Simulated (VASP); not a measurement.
# AsP (P1) in VASP: a series of runs, part 2 of 2

VASP 6.6.1.

## 3. Relaxation of the atoms, RPBE (all As atoms moved 0.3 Å in one direction)

Contents of INCAR:

```
SYSTEM = AsP
PREC = Accurate ; ENCUT = 520
EDIFF = 1E-7 ; ISMEAR = 0
SIGMA = 0.05 ; LREAL = .FALSE.
LASPH = .TRUE. ; NELM = 100
ALGO = Fast ; ISIF = 2
LWAVE = .FALSE. ; LCHARG = .FALSE.
GGA = RP ; IBRION = 2
NSW = 60 ; EDIFFG = -0.01
```

Contents of KPOINTS:

```
regular mesh
0
G
  9 9 9
  0 0 0
```

Contents of POSCAR:

```
AsP
1.0
    1.8426322200      1.0638442100      3.3262746300
   -1.8426322200      1.0638442100      3.3262746300
    0.0000000000     -2.1276884100      3.3262746300
P As
1 1
Direct
    0.7758433700      0.7338812100      0.8143981900
    0.2241566300      0.2661187900      0.1856018100
```

Potentials or basis: VASP PAW PBE potentials, release 64 (P, As).

Command:

```
$ cat potpaw_PBE.64/P/POTCAR potpaw_PBE.64/As/POTCAR > POTCAR
$ mpirun -np 1 vasp_std > vasp.out
```

OUTCAR:

```text
SYSTEM = AsP
   PREC = Accurate
   ENCUT = 520
   EDIFF = 1E-7
   ISMEAR = 0
   LREAL = .FALSE.
   LASPH = .TRUE.
   NELM = 100
   ISIF = 2
   GGA = RP
   IBRION = 2
   NSW = 60
   EDIFFG = -0.01

 ion  position               nearest neighbor table
   1  0.776  0.734  0.814-   2 2.21   2 2.45   2 2.66   2 2.86
   2  0.224  0.266  0.186-   1 2.21   1 2.45   1 2.66   1 2.86

  LATTYP: Found a trigonal (rhomboedric) cell.
 ALAT       =     3.9485644120
 COS(alpha) =     0.5644591814

  Lattice vectors:

 A1 = (   1.8426322200,   1.0638442100,   3.3262746300)
 A2 = (  -1.8426322200,   1.0638442100,   3.3262746300)
 A3 = (   0.0000000000,  -2.1276884100,   3.3262746300)

Analysis of symmetry for initial positions (statically):
=====================================================================
 Subroutine PRICEL returns:
 Original cell was already a primitive cell.

 Routine SETGRP: Setting up the symmetry group for a
 trigonal (rhombohedral) supercell.

 Subroutine GETGRP returns: Found  1 space group operations
 (whereof  1 operations were pure point group operations)
 out of a pool of 12 trial point group operations.

The static configuration has the point symmetry C_1 .

Analysis of symmetry for dynamics (positions and initial velocities):
=====================================================================
 Subroutine PRICEL returns:
 Original cell was already a primitive cell.

 Routine SETGRP: Setting up the symmetry group for a
 trigonal (rhombohedral) supercell.

 Subroutine GETGRP returns: Found  1 space group operations
 (whereof  1 operations were pure point group operations)
 out of a pool of 12 trial point group operations.

The dynamic configuration has the point symmetry C_1 .

 Subroutine INISYM returns: Found  1 space group operations
 (whereof  1 operations are pure point group operations),
 and found     1 'primitive' translations

[... 147 lines left out ...]

------------------------ aborting loop because EDIFF is reached ----------------------------------------

  FORCE on cell =-STRESS in cart. coord.  units (eV):
  Direction    XX          YY          ZZ          XY          YZ          ZX
  --------------------------------------------------------------------------------------
  -------------------------------------------------------------------------------------
  Total        1.6912148      1.1798700      1.2072828     -0.7173574     -1.3341670      1.2605909
  in kB       69.2601286     48.3190848     49.4417177    -29.3778570    -54.6379904     51.6248366
  external PRESSURE =      55.6736437 kB  Pullay stress =       0.0000000 kB
[... 89 lines left out ...]
  FREE ENERGIE OF THE ION-ELECTRON SYSTEM (eV)
  ---------------------------------------------------
  free  energy   TOTEN  =        -9.1403469671 eV

  energy  without entropy=       -9.1400797218  energy(sigma->0) =       -9.14021334

[... ionic steps 4 to 7 ...]

--------------------------------------- Ionic step        8  -------------------------------------------

 number of electron       9.9999999 magnetization

------------------------ aborting loop because EDIFF is reached ----------------------------------------
[... 67 lines left out ...]
--------------------------------------- Ionic step       10  -------------------------------------------

 number of electron       9.9999999 magnetization

 Free energy of the ion-electron system (eV)
  ---------------------------------------------------
  ext. energy  EPLUGINS =         0.00000000
  ---------------------------------------------------
  free energy    TOTEN  =        -9.18632452 eV

  energy without entropy =       -9.18594063  energy(sigma->0) =       -9.18613258

 E-fermi :   6.5989     XC(G=0): -10.0935

 val. band max:        6.5793306455   @ k =   0.4444  -0.0000  -0.0000
 cond. band min:       6.6201787922   @ k =   0.2222   0.2222   0.3333
 fundamental gap:      0.0408481467
 Fermi energy:         6.5988688041

 k-point     1 :       0.0000    0.0000    0.0000
  band No.  band energies     occupation
      1      -8.6629      2.00000
      2       1.6698      2.00000
      3       4.0396      2.00000
      4       4.1960      2.00000
      5       4.2033      2.00000
      6       8.1891      0.00000
      7       9.4160      0.00000
      8       9.4274      0.00000
      9      12.8516      0.00000
[... 265 lines left out ...]
 k-point    24 :      -0.3333    0.0000   -0.1111
  band No.  band energies     occupation
      1      -7.3541      2.00000
      2      -1.9595      2.00000
      3       2.8771      2.00000
      4       3.2390      2.00000
      5       5.3968      2.00000
      6       7.6352      0.00000
      7       8.8282      0.00000
      8       9.1090      0.00000
      9      11.8090      0.00000

 [... further k-points ...]

------------------------ aborting loop because EDIFF is reached ----------------------------------------

  FORCE on cell =-STRESS in cart. coord.  units (eV):
  Direction    XX          YY          ZZ          XY          YZ          ZX
  --------------------------------------------------------------------------------------
  -------------------------------------------------------------------------------------
  Total        0.2124812      0.2099946      0.4893072      0.0010791     -0.0053904     -0.0046940
  in kB        8.7017190      8.5998866     20.0385410      0.0441928     -0.2207538     -0.1922340
  external PRESSURE =      12.4467156 kB  Pullay stress =       0.0000000 kB
[... 17 lines left out ...]
  FREE ENERGIE OF THE ION-ELECTRON SYSTEM (eV)
  ---------------------------------------------------
  free  energy   TOTEN  =        -9.1863245228 eV

  energy  without entropy=       -9.1859406336  energy(sigma->0) =       -9.18613258

 reached required accuracy - stopping structural energy minimisation
```

CONTCAR:

```text
AsP
   1.00000000000000
     1.8426322200000000    1.0638442100000001    3.3262746299999999
    -1.8426322200000000    1.0638442100000001    3.3262746299999999
     0.0000000000000000   -2.1276884100000002    3.3262746299999999
  P               As
     1     1
Direct
     0.7723327097245180    0.7725700568021802    0.7726864265829796
     0.2276672902754821    0.2274299431978198    0.2273135734170204

  0.00000000E+00  0.00000000E+00  0.00000000E+00
  0.00000000E+00  0.00000000E+00  0.00000000E+00
```

Run time: 6.5 min. Hardware: 1 thread of AMD EPYC 9R45 (Zen 5), shared host; peak memory 0.27 GiB.

What came out:

| Item | Value |
| --- | --- |
| Free energy | -9.1863 eV |
| Energy gained by relaxing | 119.6 meV/atom |
| Ionic steps | 10 |
| Pressure after relaxing | 1.2 GPa |
| Largest force after relaxing | 0.005 eV/Å |
| Band gap on the k mesh | none (metal or under the smearing width) |

Forces in eV/Å, atoms in the order of the input:
```
P    0.003  0.004  0.001
As  -0.003 -0.004 -0.001
```

The path:
| step | energy change (eV) | largest force (eV/Å) | pressure (GPa) |
| --- | --- | --- | --- |
| 1 | 0.0000 | 2.0820 | 5.57 |
| 2 | -0.1929 | 0.5092 | 0.11 |
| 3 | -0.1932 | 0.5265 | -0.04 |
| 4 | -0.2167 | 0.3833 | 0.51 |
| 5 | -0.2339 | 0.2350 | 1.60 |
| 6 | -0.2384 | 0.0884 | 1.41 |
| 7 | -0.2388 | 0.0606 | 1.36 |
| 8 | -0.2391 | 0.0225 | 1.23 |
| 9 | -0.2391 | 0.0235 | 1.20 |
| 10 | -0.2392 | 0.0053 | 1.24 |

Final structure:
```cif
data_structure
_symmetry_space_group_name_H-M 'P 1'
_symmetry_Int_Tables_number 1
_cell_length_a 3.9486
_cell_length_b 3.9486
_cell_length_c 3.9486
_cell_angle_alpha 55.635
_cell_angle_beta 55.635
_cell_angle_gamma 55.635
_cell_volume 39.12
loop_
_atom_site_label
_atom_site_type_symbol
_atom_site_fract_x
_atom_site_fract_y
_atom_site_fract_z
_atom_site_occupancy
P1 P 0.77233 0.77257 0.77269 1
As1 As 0.22767 0.22743 0.22731 1
```

Levels at points of the mesh, in eV from the Fermi level:
```csv
k point,band 2,band 3,band 4,band 5,band 6,band 7,band 8,band 9
"(0.00, 0.00, 0.00)",-4.93,-2.56,-2.40,-2.40,1.59,2.82,2.83,6.25
```

Caveat: the PAW data sets were made with another functional, which shifts forces and pressure a little.

## 4. Relaxation of cell and atoms, RPBE

Contents of run.py:

```python
from ase.calculators.vasp import Vasp
from ase.filters import FrechetCellFilter
from ase.io import read
from ase.optimize import BFGSLineSearch

atoms = read('AsP.cif')
calc = Vasp(
    directory='calc',
    xc='rpbe',
    pp='PBE',
    setups='recommended',
    prec='Accurate',
    encut=600,
    ediff=1e-07,
    ismear=0,
    sigma=0.05,
    lreal='Auto',
    lasph=True,
    nelm=60,
    algo='Fast',
    isif=2,
    lwave=False,
    lcharg=False,
    kpts=[4, 4, 4],
    gamma=True,
)
atoms.calc = calc
opt = BFGSLineSearch(FrechetCellFilter(atoms), trajectory='relax.traj')
converged = opt.run(fmax=0.01, steps=40)
print('converged:', converged)

print('energy (eV):', atoms.get_potential_energy())
print('free energy (eV):', atoms.get_potential_energy(force_consistent=True))
print('forces (eV/A):')
print(atoms.get_forces())
print('stress (eV/A^3, Voigt):', atoms.get_stress())
print('Fermi level (eV):', calc.get_fermi_level())
print('cell (A, degrees):', atoms.cell.cellpar())
print('volume (A^3):', atoms.get_volume())
print('scaled positions:')
print(atoms.get_scaled_positions())
```

Contents of AsP.cif:

```cif
data_AsP
_cell_length_a 3.94856441
_cell_length_b 3.94856441
_cell_length_c 3.94856441
_cell_angle_alpha 55.63525567
_cell_angle_beta 55.63525567
_cell_angle_gamma 55.63525571
_space_group_name_H-M_alt 'P1'
_space_group_name_Hall 'P 1'
_space_group_IT_number 1
loop_
_space_group_symop_operation_xyz
'x,y,z'
loop_
_atom_site_label
_atom_site_type_symbol
_atom_site_symmetry_multiplicity
_atom_site_Wyckoff_symbol
_atom_site_fract_x
_atom_site_fract_y
_atom_site_fract_z
_atom_site_occupancy
P1 P 1 a 0.7758433700 0.7338812100 0.8143981900 1
As1 As 1 a 0.2241566300 0.2661187900 0.1856018100 1
```

Potentials or basis: VASP PAW PBE potentials, release 64 (P, As).

Command:

```
$ python run.py
```

What it wrote:

```text
Step[ FC]     Time          Energy          fmax
BFGSLineSearch:    0[  0] --:--:--       -9.035355       1.9523
BFGSLineSearch:    1[  2] --:--:--       -9.208070       0.5307
BFGSLineSearch:    2[  3] --:--:--       -9.246555       0.2722
BFGSLineSearch:    3[  4] --:--:--       -9.257459       0.1745
BFGSLineSearch:    4[  5] --:--:--       -9.265900       0.0814
BFGSLineSearch:    5[  6] --:--:--       -9.267643       0.0498
BFGSLineSearch:    6[  7] --:--:--       -9.267910       0.0284
BFGSLineSearch:    7[  8] --:--:--       -9.268020       0.0092
converged: True
energy (eV): -9.26745232
free energy (eV): -9.26802049
forces (eV/A):
[[ 0.00113687 -0.00342851 -0.00744161]
 [-0.00113687  0.00342851  0.00744161]]
stress (eV/A^3, Voigt): [-1.81332998e-04 -2.50572761e-04  3.29041632e-04  3.07270374e-04
 -3.84688986e-05  2.11490915e-04]
Fermi level (eV): 5.67916988
cell (A, degrees): [ 4.03274663  4.00691752  4.03702557 54.88656552 55.57447149 55.03724031]
volume (A^3): 40.93906018986025
scaled positions:
[[0.77516131 0.77759147 0.77639007]
 [0.22483869 0.22240853 0.22360993]]
```

OUTCAR:

```text
ENCUT = 600.000000
   EDIFF = 1.00e-07
   GGA = RP
   PREC = Accurate
   ISIF = 2
   ISMEAR = 0
   NELM = 60
   LASPH = .TRUE.
   LREAL = Auto

 ion  position               nearest neighbor table
   1  0.775  0.778  0.776-   2 2.44   2 2.45   2 2.45
   2  0.225  0.222  0.224-   1 2.44   1 2.45   1 2.45

  LATTYP: Found a triclinic cell.
 ALAT       =     6.5803883383
 B/A-ratio  =     0.5633878777
 C/A-ratio  =     0.6128432584
 COS(alpha) =     0.0037411108
 COS(beta)  =     0.3510444923
 COS(gamma) =     0.8401180546

  Lattice vectors:

 A1 = (  -2.2941660508,  -5.3635645085,   3.0447477034)
 A2 = (  -0.0073615864,  -2.0734126582,   3.0732817568)
 A3 = (  -4.0327302653,  -0.0114605039,   0.0008077286)

Analysis of symmetry for initial positions (statically):
=====================================================================
 Subroutine PRICEL returns:
 Original cell was already a primitive cell.

 Routine SETGRP: Setting up the symmetry group for a
 triclinic supercell.

 Subroutine GETGRP returns: Found  1 space group operations
 (whereof  1 operations were pure point group operations)
 out of a pool of  2 trial point group operations.

The static configuration has the point symmetry C_1 .

Analysis of symmetry for dynamics (positions and initial velocities):
=====================================================================
 Subroutine PRICEL returns:
 Original cell was already a primitive cell.

 Routine SETGRP: Setting up the symmetry group for a
 triclinic supercell.

 Subroutine GETGRP returns: Found  1 space group operations
 (whereof  1 operations were pure point group operations)
 out of a pool of  2 trial point group operations.

The dynamic configuration has the point symmetry C_1 .

 Subroutine INISYM returns: Found  1 space group operations
 (whereof  1 operations are pure point group operations),
 and found     1 'primitive' translations

----------------------------------------------------------------------------------------

                                     Primitive cell

  volume of cell :      40.9391

  direct lattice vectors                    reciprocal lattice vectors
     4.032730265  0.011460504 -0.000807729     0.248435760 -0.171674788 -0.115226597
     2.286804464  3.290151850  0.028534053    -0.000892330  0.305591472 -0.119217622
     2.279442878  1.216739192  3.101815810     0.000072903 -0.002855885  0.323458500
[... 89 lines left out ...]
   NFREE  =      0    steps in history (QN), initial steepest desc. (CG)
   ISIF   =      2    stress and relaxation
   ISYM   =      2    0-nonsym 1-usesym 2-fastsym
   POTIM  = 0.5000    time-step for ionic-motion
   TEBEG  =    0.0;   TEEND  =   0.0 temperature during run
   PSTRESS=    0.0 pullay stress
   NELECT =      10.0000    total number of electrons
   NUPDOWN=      -1.0000    fix difference up-down
   EMIN   =  10.00;   EMAX   =-10.00  energy-range for DOS
   EFERMI =   0.00;   METHOD = LEGACY
   ISMEAR =     0;   SIGMA  =   0.05  broadening in eV -4-tet -1-fermi 0-gaus
   EFERMI_NEDOS =   21; number of points for ismear=-14 and -15
   IALGO  =     68    algorithm
   IMIX   =      4    mixing-type and parameters
     AMIX     =   0.40;   BMIX     =  1.00
     AMIX_MAG =   1.60;   BMIX_MAG =  1.00
  volume/ion in A,a.u.               =      20.47       138.14
  Fermi-wavevector in a.u.,A,eV,Ry     =   1.023361  1.933872 14.248943  1.047268
  Thomas-Fermi vector in A             =   2.157090
   LORBIT       =      0    0 simple, 1 ext, 2 COOP (PROOUT), +10 PAW based schemes
   GGA     = RP    functional components
   LHFCALC =     F    Hartree Fock is set to
   AEXX    =    0.0000 exact exchange contribution
   IVDW    =     0    specifies the selected vdW correction
   LEPSILON=     F    determine dielectric tensor
   LRPA    =     F    only Hartree local field effects (RPA)
 non-spin polarized calculation
 RMM-DIIS sequential band-by-band and
 Gauss-broadening in eV      SIGMA  =   0.05
  energy-cutoff  :      600.00
  volume of cell :       40.94
 maximum number of plane-waves:      1404
   NGX = 17   NGY = 15   NGZ = 17

 number of electron      10.0000000 magnetization

 Free energy of the ion-electron system (eV)
  ---------------------------------------------------
  ext. energy  EPLUGINS =         0.00000000
  ---------------------------------------------------
  free energy    TOTEN  =        -9.26802049 eV

  energy without entropy =       -9.26688415  energy(sigma->0) =       -9.26745232

 E-fermi :   5.6792     XC(G=0):  -9.8722

 val. band max:        5.6784959341   @ k =   0.5000   0.0000  -0.0000
 cond. band min:       5.8550059989   @ k =   0.0000   0.0000   0.5000
 fundamental gap:      0.1765100649
 Fermi energy:         5.6791698826

 k-point     1 :       0.0000    0.0000    0.0000
  band No.  band energies     occupation
      1      -8.8989      2.00000
      2       0.9176      2.00000
      3       3.5558      2.00000
      4       3.6539      2.00000
      5       3.8254      2.00000
      6       7.2841      0.00000
      7       8.6688      0.00000
      8       8.7388      0.00000
      9      12.5553      0.00000
[... 265 lines left out ...]
 k-point    24 :       0.2500   -0.2500    0.2500
  band No.  band energies     occupation
      1      -6.1410      2.00000
      2      -4.1205      2.00000
      3       1.1624      2.00000
      4       1.9846      2.00000
      5       3.2125      2.00000
      6       7.5910      0.00000
      7       9.1179      0.00000
      8      10.1317      0.00000
      9      11.8550      0.00000

 [... further k-points ...]

------------------------ aborting loop because EDIFF is reached ----------------------------------------

  FORCE on cell =-STRESS in cart. coord.  units (eV):
  Direction    XX          YY          ZZ          XY          YZ          ZX
  --------------------------------------------------------------------------------------
  -------------------------------------------------------------------------------------
  Total        0.0074236      0.0102582     -0.0134706     -0.0086582     -0.0125793      0.0015749
  in kB        0.2905275      0.4014618     -0.5271828     -0.3388449     -0.4923007      0.0616340
  external PRESSURE =       0.0549355 kB  Pullay stress =       0.0000000 kB

 VOLUME and BASIS-vectors are now :
 -----------------------------------------------------------------------------
  energy-cutoff  :      600.00
  volume of cell :       40.94
      direct lattice vectors                 reciprocal lattice vectors
     4.032730265  0.011460504 -0.000807729     0.248435760 -0.171674788 -0.115226597
     2.286804464  3.290151850  0.028534053    -0.000892330  0.305591472 -0.119217622
     2.279442878  1.216739192  3.101815810     0.000072903 -0.002855885  0.323458500

 POSITION                                       TOTAL-FORCE (eV/Angst)
 -----------------------------------------------------------------------------------
      6.67395      3.51194      2.42978         0.001137     -0.003429     -0.007442
      1.92502      1.00641      0.69976        -0.001137      0.003429      0.007442
 -----------------------------------------------------------------------------------
    total drift:                                0.000465      0.000019      0.000508

  FREE ENERGIE OF THE ION-ELECTRON SYSTEM (eV)
  ---------------------------------------------------
  free  energy   TOTEN  =        -9.2680204887 eV

  energy  without entropy=       -9.2668841541  energy(sigma->0) =       -9.26745232
```

INCAR:

```text
ENCUT = 600.000000
SIGMA = 0.050000
EDIFF = 1.00e-07
ALGO = Fast
GGA = RP
PREC = Accurate
ISIF = 2
ISMEAR = 0
NELM = 60
LASPH = .TRUE.
LCHARG = .FALSE.
LWAVE = .FALSE.
LREAL = Auto
```

Wall time 2.8 min (1 thread of AMD EPYC 9R45 (Zen 5), shared host); peak memory 0.15 GiB.

The run converged, but some of its settings lie outside the range that counts as converged (typed here: LREAL = Auto; k = 4 × 4 × 4), so its numbers aren't taken as properties of the crystal.

Results:

* Free energy: -9.2680 eV
* Relaxed volume: 20.47 Å³/atom
* Relaxed cell: a = 4.033 Å, b = 4.007 Å, c = 4.037 Å, α = 54.89°, β = 55.57°, γ = 55.04°
* Space group after relaxing (to 0.05 Å): Cm (No. 8)
* Energy gained by relaxing: 116.4 meV/atom
* Ionic steps: 8
* Pressure after relaxing: 0.0 GPa
* Largest force after relaxing: 0.008 eV/Å
* Band gap on the k mesh: none (metal or under the smearing width)

Caveat: the k mesh is coarse (spacing up to 0.52 Å⁻¹), so the values aren't converged; the PAW data sets were made with another functional, which shifts forces and pressure a little.
